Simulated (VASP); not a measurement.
Here is a VASP 6.6.1 calculation.

File INCAR:

```
SYSTEM = Al2SnPb
ALGO = Fast
EDIFF = 1E-6
ENCUT = 520
GGA = PE
ISIF = 2
ISMEAR = 0
LASPH = .True.
LCHARG = .False.
LREAL = .False.
LWAVE = .False.
NBANDS = 25
NELM = 100
PREC = Accurate
SIGMA = 0.1
```

Contents of KPOINTS:

```
k-points
0
Gamma
  12 12 4
  0 0 0
```

POSCAR

```
Al2SnPb
1.0
    3.4015252911      0.0000000000      0.0000000000
    0.0000000000      3.4015252911      0.0000000000
    0.0000000000      0.0000000000     10.0057956293
Al Sn Pb
2 1 1
Direct
    0.0000000000      0.0000000000      0.5280851134
    0.5000000000      0.5000000000      0.7319829340
    0.5000000000      0.5000000000      0.2679447844
    0.0000000000      0.0000000000     -0.0280128319
```

Potentials or basis: VASP PAW PBE potentials, release 64 (Al, Sn_d, Pb_d).

Launch:

```sh
$ cat potpaw_PBE.64/Al/POTCAR potpaw_PBE.64/Sn_d/POTCAR potpaw_PBE.64/Pb_d/POTCAR > POTCAR
$ mpirun -np 1 vasp_std > vasp.out
```

Estimate the pressure.

-6.3 GPa.

What does it give for the band gap on the k mesh?

None (metal or under the smearing width).

Estimate the largest force.

0.419 eV/Å.

Stress tensor (GPa, compression positive):
```
-6.07  0.00  0.00
 0.00 -6.07  0.00
 0.00  0.00 -6.69
```

The run has no spin-orbit coupling, so splittings on Pb are missing.

Time and hardware: the PBE single point behind this (4 atoms in its input) needed 1.7 min of wall time on one MPI rank of Intel Xeon 6975P-C (Granite Rapids). The host was shared with other jobs.
